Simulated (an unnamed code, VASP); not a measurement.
# MoSe2 in two plane-wave programs

One calculation is typed for both programs; each brings its own data sets. How far apart do they land? The cell is taken from a series of runs on this material, whose earlier steps may have relaxed, scaled, displaced or heated it; both programs get it as it stands.

Method: plane waves, with VASP 6.6.1 beside it; PBE, in the unnamed code.

**1. Starting point**

It takes space group P6_3/mmc (No. 194, hexagonal). Conventional cell: a = 3.320 Å, b = 3.320 Å, c = 15.126 Å, α = 90.00°, β = 90.00°, γ = 120.00°. Mo has 6 Se at 2.54 Å nearest. Nearest to Se lie 3 Mo at 2.54 Å. Farther neighbours and most contacts between anions are not listed.

**2. VASP: zone-centre phonons, PBE**

Second derivatives magnify differences that forces hide, and they need a tight electronic threshold.

Lines of VASP's logs that name or quote its potential files are left out.

INCAR reads:

```
SYSTEM = MoSe2
PREC = Accurate
ENCUT = 500
EDIFF = 1E-08
NELM = 120
ISMEAR = 0
SIGMA = 0.01
LREAL = .FALSE.
ALGO = Normal
GGA = PE
NBANDS = 32
LASPH = .TRUE.
LORBIT = 11
LWAVE = .FALSE.
LCHARG = .FALSE.
ISIF = 2
IBRION = 8
GGA_COMPAT = .FALSE.
EFERMI = MIDGAP
KPAR = 2
```

POSCAR reads:

```
MoSe2
1.0
    3.3204468077      0.0000000000      0.0000000000
   -1.6602234039      2.8755912874      0.0000000000
    0.0000000000      0.0000000000     15.1263962717
Mo Se
2 4
Direct
    0.3333333334      0.6666666668      0.2500000000
    0.6666666668      0.3333333334      0.7500000000
    0.3333333334      0.6666666668      0.6396807637
    0.6666666668      0.3333333334      0.1396807637
    0.3333333334      0.6666666668      0.8603192363
    0.6666666668      0.3333333334      0.3603192363
```

KPOINTS reads:

```
Automatic mesh
0
Gamma
9 9 2
0 0 0
```

PAW data sets: Mo_sv and Se (PBE family, release 64).

Command:

```bash
$ mpirun -np 2 vasp_std
```

Numbers of over 12 decimals in the logs are rounded to 6 here.

The program printed:

```text
[banner, memory and clock lines left out]
running    2 mpi-ranks, on    1 nodes
 distrk:  each k-point on    1 cores,    2 groups
 distr:  one band on    1 cores,    1 groups

 POSCAR found type information on POSCAR MoSe
 POSCAR found :  2 types and       6 ions
 LDA part: xc-table for (Slater+PW92), standard interpolation
 POSCAR, INCAR and KPOINTS ok, starting setup
 FFT: planning ... GRIDC
 FFT: planning ... GRID_SOFT
 FFT: planning ... GRID
 WAVECAR not read
 entering main loop
       N       E                     dE             d eps       ncg     rms          rms(c)
DAV:   1     0.420650879863E+03    0.42065E+03   -0.28153E+04  1768   0.144E+03
DAV:   2    -0.182287882709E+02   -0.43888E+03   -0.42821E+03  1968   0.352E+02
DAV:   3    -0.414920960858E+02   -0.23263E+02   -0.22996E+02  1944   0.705E+01
DAV:   4    -0.420530677179E+02   -0.56097E+00   -0.55857E+00  1904   0.106E+01
DAV:   5    -0.420660812301E+02   -0.13014E-01   -0.13004E-01  2096   0.146E+00    0.240E+01
DAV:   6    -0.408168857713E+02    0.12492E+01   -0.15726E+01  1656   0.207E+01    0.740E+00
DAV:   7    -0.403613812135E+02    0.45550E+00   -0.98906E+00  1728   0.146E+01    0.648E+00
DAV:   8    -0.399859768636E+02    0.37540E+00   -0.13770E+00  1936   0.623E+00    0.162E+00
DAV:   9    -0.399870764137E+02   -0.10996E-02   -0.14806E-01  1912   0.183E+00    0.962E-01
DAV:  10    -0.399826789105E+02    0.43975E-02   -0.27618E-02  1992   0.977E-01    0.147E-01
DAV:  11    -0.399830837476E+02   -0.40484E-03   -0.10392E-03  1896   0.183E-01    0.541E-02
DAV:  12    -0.399831813010E+02   -0.97553E-04   -0.40718E-04  1848   0.114E-01    0.230E-02
DAV:  13    -0.399832283562E+02   -0.47055E-04   -0.71339E-05  1760   0.402E-02    0.135E-02
DAV:  14    -0.399832342672E+02   -0.59110E-05   -0.17649E-05  2032   0.219E-02    0.301E-03
DAV:  15    -0.399832345313E+02   -0.26407E-06   -0.91420E-07  1776   0.424E-03    0.353E-03
DAV:  16    -0.399832346439E+02   -0.11258E-06   -0.34499E-07  1600   0.269E-03    0.132E-03
DAV:  17    -0.399832346410E+02    0.28922E-08   -0.44096E-08  1768   0.106E-03
   1 F= -.39983235E+02 E0= -.39983235E+02  d E =0.000000E+00
 Linear response reoptimize wavefunctions to high precision
DAV:   1    -0.399832346399E+02    0.11323E-08   -0.39884E-09  1288   0.336E-04
DAV:   2    -0.399832346398E+02    0.85493E-10   -0.45502E-10  1040   0.108E-04
 Linear response DOF=           4
 Linear response progress:
  Degree of freedom:   1/  4
       N       E                     dE             d eps       ncg     rms          rms(c)
RMM:   1    -0.778759709813E+00   -0.77876E+00    0.39179E+00  5793   0.149E+01
RMM:   2    -0.574208561121E+00    0.20455E+00   -0.29573E-01  7829   0.261E+00    0.146E-01
RMM:   3    -0.573950334339E+00    0.25823E-03   -0.70432E-03 10067   0.380E-01    0.799E-02
RMM:   4    -0.572940079578E+00    0.10103E-02   -0.70306E-05 11270   0.113E-01    0.314E-02
RMM:   5    -0.572739665119E+00    0.20041E-03    0.47363E-04 11269   0.353E-02    0.547E-03
RMM:   6    -0.572833611820E+00   -0.93947E-04    0.13233E-04 10931   0.127E-02    0.153E-03
RMM:   7    -0.572868220707E+00   -0.34609E-04    0.16780E-06 11319   0.551E-03    0.905E-04
RMM:   8    -0.572885349844E+00   -0.17129E-04    0.39266E-06 10911   0.283E-03    0.384E-04
RMM:   9    -0.572886171905E+00   -0.82206E-06    0.87715E-06 11238   0.150E-03    0.107E-04
RMM:  10    -0.572889614833E+00   -0.34429E-05   -0.57313E-07 11510   0.816E-04    0.697E-05
RMM:  11    -0.572891160782E+00   -0.15459E-05    0.42979E-06 10875   0.503E-04    0.333E-05
RMM:  12    -0.572892606525E+00   -0.14457E-05    0.22853E-06 11345   0.310E-04    0.143E-05
RMM:  13    -0.572893208796E+00   -0.60227E-06    0.12799E-06 11898   0.187E-04    0.562E-06
RMM:  14    -0.572893529686E+00   -0.32089E-06    0.34455E-07 11852   0.118E-04    0.473E-06
RMM:  15    -0.572893689045E+00   -0.15936E-06    0.35556E-07 11107   0.802E-05    0.423E-06
RMM:  16    -0.572893868482E+00   -0.17944E-06    0.16729E-07 10743   0.598E-05    0.128E-06
RMM:  17    -0.572893925011E+00   -0.56529E-07    0.13722E-07 11074   0.426E-05    0.148E-06
RMM:  18    -0.572893982645E+00   -0.57633E-07   -0.88514E-08 10427   0.337E-05    0.106E-06
RMM:  19    -0.572894014254E+00   -0.31610E-07    0.65915E-08 10445   0.290E-05    0.402E-07
RMM:  20    -0.572894024599E+00   -0.10345E-07   -0.68838E-08  8295   0.244E-05    0.531E-07
RMM:  21    -0.572894036168E+00   -0.11568E-07    0.25715E-08  9216   0.226E-05    0.166E-07
RMM:  22    -0.572894050415E+00   -0.14247E-07   -0.98727E-08  6897   0.206E-05    0.125E-07
RMM:  23    -0.572894057906E+00   -0.74910E-08   -0.13730E-07  6505   0.197E-05    0.161E-07
RMM:  24    -0.572894058448E+00   -0.54151E-09   -0.67531E-08  7536   0.193E-05    0.963E-08
 first order change of Fermi-energy   0.92236E-03
 force on displaced ion       1 direction 1 : -16.908   0.001   0.000
 Linear response progress:
  Degree of freedom:   2/  4
       N       E                     dE             d eps       ncg     rms          rms(c)
RMM:   1    -0.924829744211E+00   -0.92483E+00    0.43651E+00  1779   0.152E+01
RMM:   2    -0.726111739144E+00    0.19872E+00   -0.31575E-01  2317   0.249E+00    0.146E-01
RMM:   3    -0.725301820450E+00    0.80992E-03   -0.71343E-03  2634   0.382E-01    0.774E-02
RMM:   4    -0.724128930084E+00    0.11729E-02   -0.70918E-04  2867   0.110E-01    0.394E-02
RMM:   5    -0.723914174972E+00    0.21476E-03   -0.71222E-05  3088   0.350E-02    0.222E-02
RMM:   6    -0.723791274192E+00    0.12290E-03   -0.23830E-05  2809   0.160E-02    0.290E-03
RMM:   7    -0.723802239535E+00   -0.10965E-04   -0.86822E-06  2877   0.471E-03    0.164E-03
RMM:   8    -0.723812507720E+00   -0.10268E-04   -0.19735E-06  2935   0.266E-03    0.602E-04
RMM:   9    -0.723810466992E+00    0.20407E-05   -0.62399E-07  2738   0.114E-03    0.134E-04
RMM:  10    -0.723809491552E+00    0.97544E-06    0.57647E-07  3106   0.494E-04    0.497E-05
RMM:  11    -0.723809519673E+00   -0.28121E-07   -0.13945E-07  3140   0.255E-04    0.345E-05
RMM:  12    -0.723809977234E+00   -0.45756E-06    0.32696E-07  2787   0.191E-04    0.140E-05
RMM:  13    -0.723809927407E+00    0.49826E-07    0.23585E-07  3137   0.109E-04    0.106E-05
RMM:  14    -0.723810034660E+00   -0.10725E-06    0.53493E-07  3085   0.765E-05    0.781E-06
RMM:  15    -0.723810166188E+00   -0.13153E-06    0.49992E-07  3217   0.579E-05    0.469E-06
RMM:  16    -0.723810227198E+00   -0.61011E-07    0.18633E-07  3318   0.458E-05    0.249E-06
RMM:  17    -0.723810286977E+00   -0.59779E-07    0.11820E-07  3076   0.379E-05    0.720E-07
RMM:  18    -0.723810285058E+00    0.19194E-08    0.14807E-07  2858   0.313E-05    0.102E-06
RMM:  19    -0.723810315202E+00   -0.30144E-07    0.26135E-07  2779   0.290E-05    0.388E-07
RMM:  20    -0.723810314707E+00    0.49517E-09    0.74296E-08  2332   0.264E-05    0.337E-07
 first order change of Fermi-energy  -0.10325E-05
 force on displaced ion       1 direction 3 :   0.000   0.000 -25.948
 Linear response progress:
  Degree of freedom:   3/  4
       N       E                     dE             d eps       ncg     rms          rms(c)
RMM:   1    -0.772953127906E-01   -0.77295E-01   -0.14156E-02 12523   0.969E-01
RMM:   2    -0.706079449935E-01    0.66874E-02   -0.86474E-03  8390   0.292E-01    0.836E-02
RMM:   3    -0.707996237555E-01   -0.19168E-03   -0.92916E-04  9830   0.659E-02    0.516E-02
RMM:   4    -0.710454547331E-01   -0.24583E-03   -0.10931E-04  9203   0.378E-02    0.674E-03
RMM:   5    -0.710172806244E-01    0.28174E-04   -0.17090E-05 10019   0.895E-03    0.389E-03
RMM:   6    -0.709978437434E-01    0.19437E-04   -0.18137E-06  9566   0.413E-03    0.788E-04
RMM:   7    -0.710004532742E-01   -0.26095E-05    0.19664E-08 10149   0.111E-03    0.335E-04
RMM:   8    -0.710017876412E-01   -0.13344E-05    0.58449E-08 10050   0.360E-04    0.133E-04
RMM:   9    -0.710025151807E-01   -0.72754E-06    0.38601E-07 10060   0.154E-04    0.476E-05
RMM:  10    -0.710026440743E-01   -0.12889E-06    0.49401E-07  9865   0.644E-05    0.212E-05
RMM:  11    -0.710026397843E-01    0.42900E-08    0.51341E-07 10089   0.388E-05    0.503E-06
RMM:  12    -0.710026628834E-01   -0.23099E-07    0.45607E-07 10472   0.232E-05    0.258E-06
RMM:  13    -0.710026729771E-01   -0.10094E-07    0.50920E-07  9331   0.186E-05    0.976E-07
RMM:  14    -0.710026739917E-01   -0.10146E-08    0.49912E-07  8529   0.167E-05    0.269E-07
RMM:  15    -0.710026729488E-01    0.10429E-08    0.51244E-07  6381   0.160E-05    0.208E-07
RMM:  16    -0.710026740298E-01   -0.10810E-08    0.50786E-07  6051   0.159E-05    0.163E-07
RMM:  17    -0.710026738583E-01    0.17157E-09    0.51674E-07  5829   0.159E-05    0.688E-08
 first order change of Fermi-energy   0.20159E-03
 force on displaced ion       3 direction 1 :  -8.055  -0.000  -0.001
 Linear response progress:
  Degree of freedom:   4/  4
       N       E                     dE             d eps       ncg     rms          rms(c)
RMM:   1    -0.132479159682E+00   -0.13248E+00   -0.85679E-03  3762   0.105E+00
RMM:   2    -0.121915856889E+00    0.10563E-01   -0.89719E-03  2489   0.309E-01    0.226E-01
RMM:   3    -0.121899338647E+00    0.16518E-04   -0.18299E-03  2599   0.105E-01    0.171E-01
RMM:   4    -0.121964059661E+00   -0.64721E-04   -0.20599E-04  2470   0.590E-02    0.468E-02
RMM:   5    -0.122006362036E+00   -0.42302E-04   -0.28549E-05  2318   0.374E-02    0.113E-02
RMM:   6    -0.122012591341E+00   -0.62293E-05   -0.14941E-05  2620   0.123E-02    0.587E-03
RMM:   7    -0.122011829955E+00    0.76139E-06   -0.15398E-05  2826   0.503E-03    0.268E-03
RMM:   8    -0.122013097098E+00   -0.12671E-05   -0.37679E-06  2583   0.177E-03    0.617E-04
RMM:   9    -0.122014607659E+00   -0.15106E-05    0.35049E-06  2706   0.767E-04    0.325E-04
RMM:  10    -0.122016187814E+00   -0.15802E-05    0.75829E-07  2614   0.421E-04    0.174E-04
RMM:  11    -0.122017993657E+00   -0.18058E-05    0.16696E-08  2557   0.368E-04    0.104E-04
RMM:  12    -0.122018855528E+00   -0.86187E-06   -0.21159E-07  2638   0.236E-04    0.413E-05
RMM:  13    -0.122018914780E+00   -0.59252E-07    0.36160E-08  2848   0.780E-05    0.217E-05
RMM:  14    -0.122018919119E+00   -0.43391E-08   -0.19015E-07  2725   0.395E-05    0.976E-06
RMM:  15    -0.122018911188E+00    0.79310E-08   -0.33092E-07  2785   0.286E-05    0.244E-06
RMM:  16    -0.122018899821E+00    0.11367E-07   -0.24877E-07  2875   0.204E-05    0.108E-06
RMM:  17    -0.122018899274E+00    0.54724E-09   -0.28601E-07  2620   0.175E-05    0.443E-07
RMM:  18    -0.122018897097E+00    0.21765E-08   -0.27342E-07  2041   0.166E-05    0.161E-07
RMM:  19    -0.122018897355E+00   -0.25779E-09   -0.28360E-07  1749   0.164E-05    0.504E-08
 first order change of Fermi-energy  -0.70769E+00
 force on displaced ion       3 direction 3 :   0.000  -0.000 -14.588
 Linear response finished
```

Hardware: 2 MPI ranks of AMD EPYC 9R45 (Zen 5), shared host.

(Continued in part 2 of 2.)

[Lines on the potential files, build, host, timing and source positions are cut from VASP's logs without a mark.]

[Logs are printed without paths, hosts, clocks, repeated set-up lines and the standing remarks that a program may print on its own settings, such as how far it seeks lower states.]

[Hosts, paths, dates, database ids (printed as entryN), source tags and the programs' standing remarks are cut or masked in the printed files.]

[VASP runs that did not converge can be left out without a line of their own.]
